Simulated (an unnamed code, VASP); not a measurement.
## One calculation of CdAu, two programs

```xyz
2
Lattice="3.1824 0.0000 0.0000 -1.5912 2.7560 0.0000 0.0000 0.0000 4.8349" Properties=species:S:1:pos:R:3 pbc="T T T"
Cd    0.0000    0.0000    0.0000
Au    0.0000    1.8374    2.4174
```

Alike in both runs: task single point; functional PBEsol; k mesh 18 × 18 × 12; occupations gaussian, width 0.15 eV; no spin polarisation.

|  | VASP | unnamed code |
| --- | --- | --- |
| version | VASP 6.6.1 | unnamed code |
| potentials or method | VASP PAW PBE potentials, release 64 (Cd, Au), cutoff 520 eV | scalar-relativistic, plane waves, PAW |
| valence electrons in the cell | 23 | 39 |

|  | VASP | unnamed code | unnamed code less VASP |
| --- | --- | --- | --- |
| gap on the k mesh at the Fermi level (eV) | none | none | - |
| pressure (GPa) | -11.0 | -11.2 | -0.22 |
| traceless stress, the component that is largest in VASP (GPa) | -2.06 | -2.15 | -0.092 |

VASP's potentials were made for PBE, not for PBEsol. A gap of «none» marks a metal or a gap that the smearing closes. The functional is the same, so the differences come from potentials, cutoffs and numerics. VASP's potentials hold 23 valence electrons a cell and the unnamed code's 39, so a difference there can come from the potentials and not from the codes.

Neither program's run includes spin-orbit coupling.

Cost of the runs:

- unnamed code: 8.5 s of wall time on 1 thread of an Intel Xeon Gold 6455B (Sapphire Rapids), started by `dft run input.yaml --threads 1 --pin off --max-ram 2048MiB --backend cpu --events-out ev --progress --plain --runs-dir out`.

Each run was timed once on a host shared with other jobs, which can slow it. A time includes anything else that the run computed. The unnamed code was a development build.
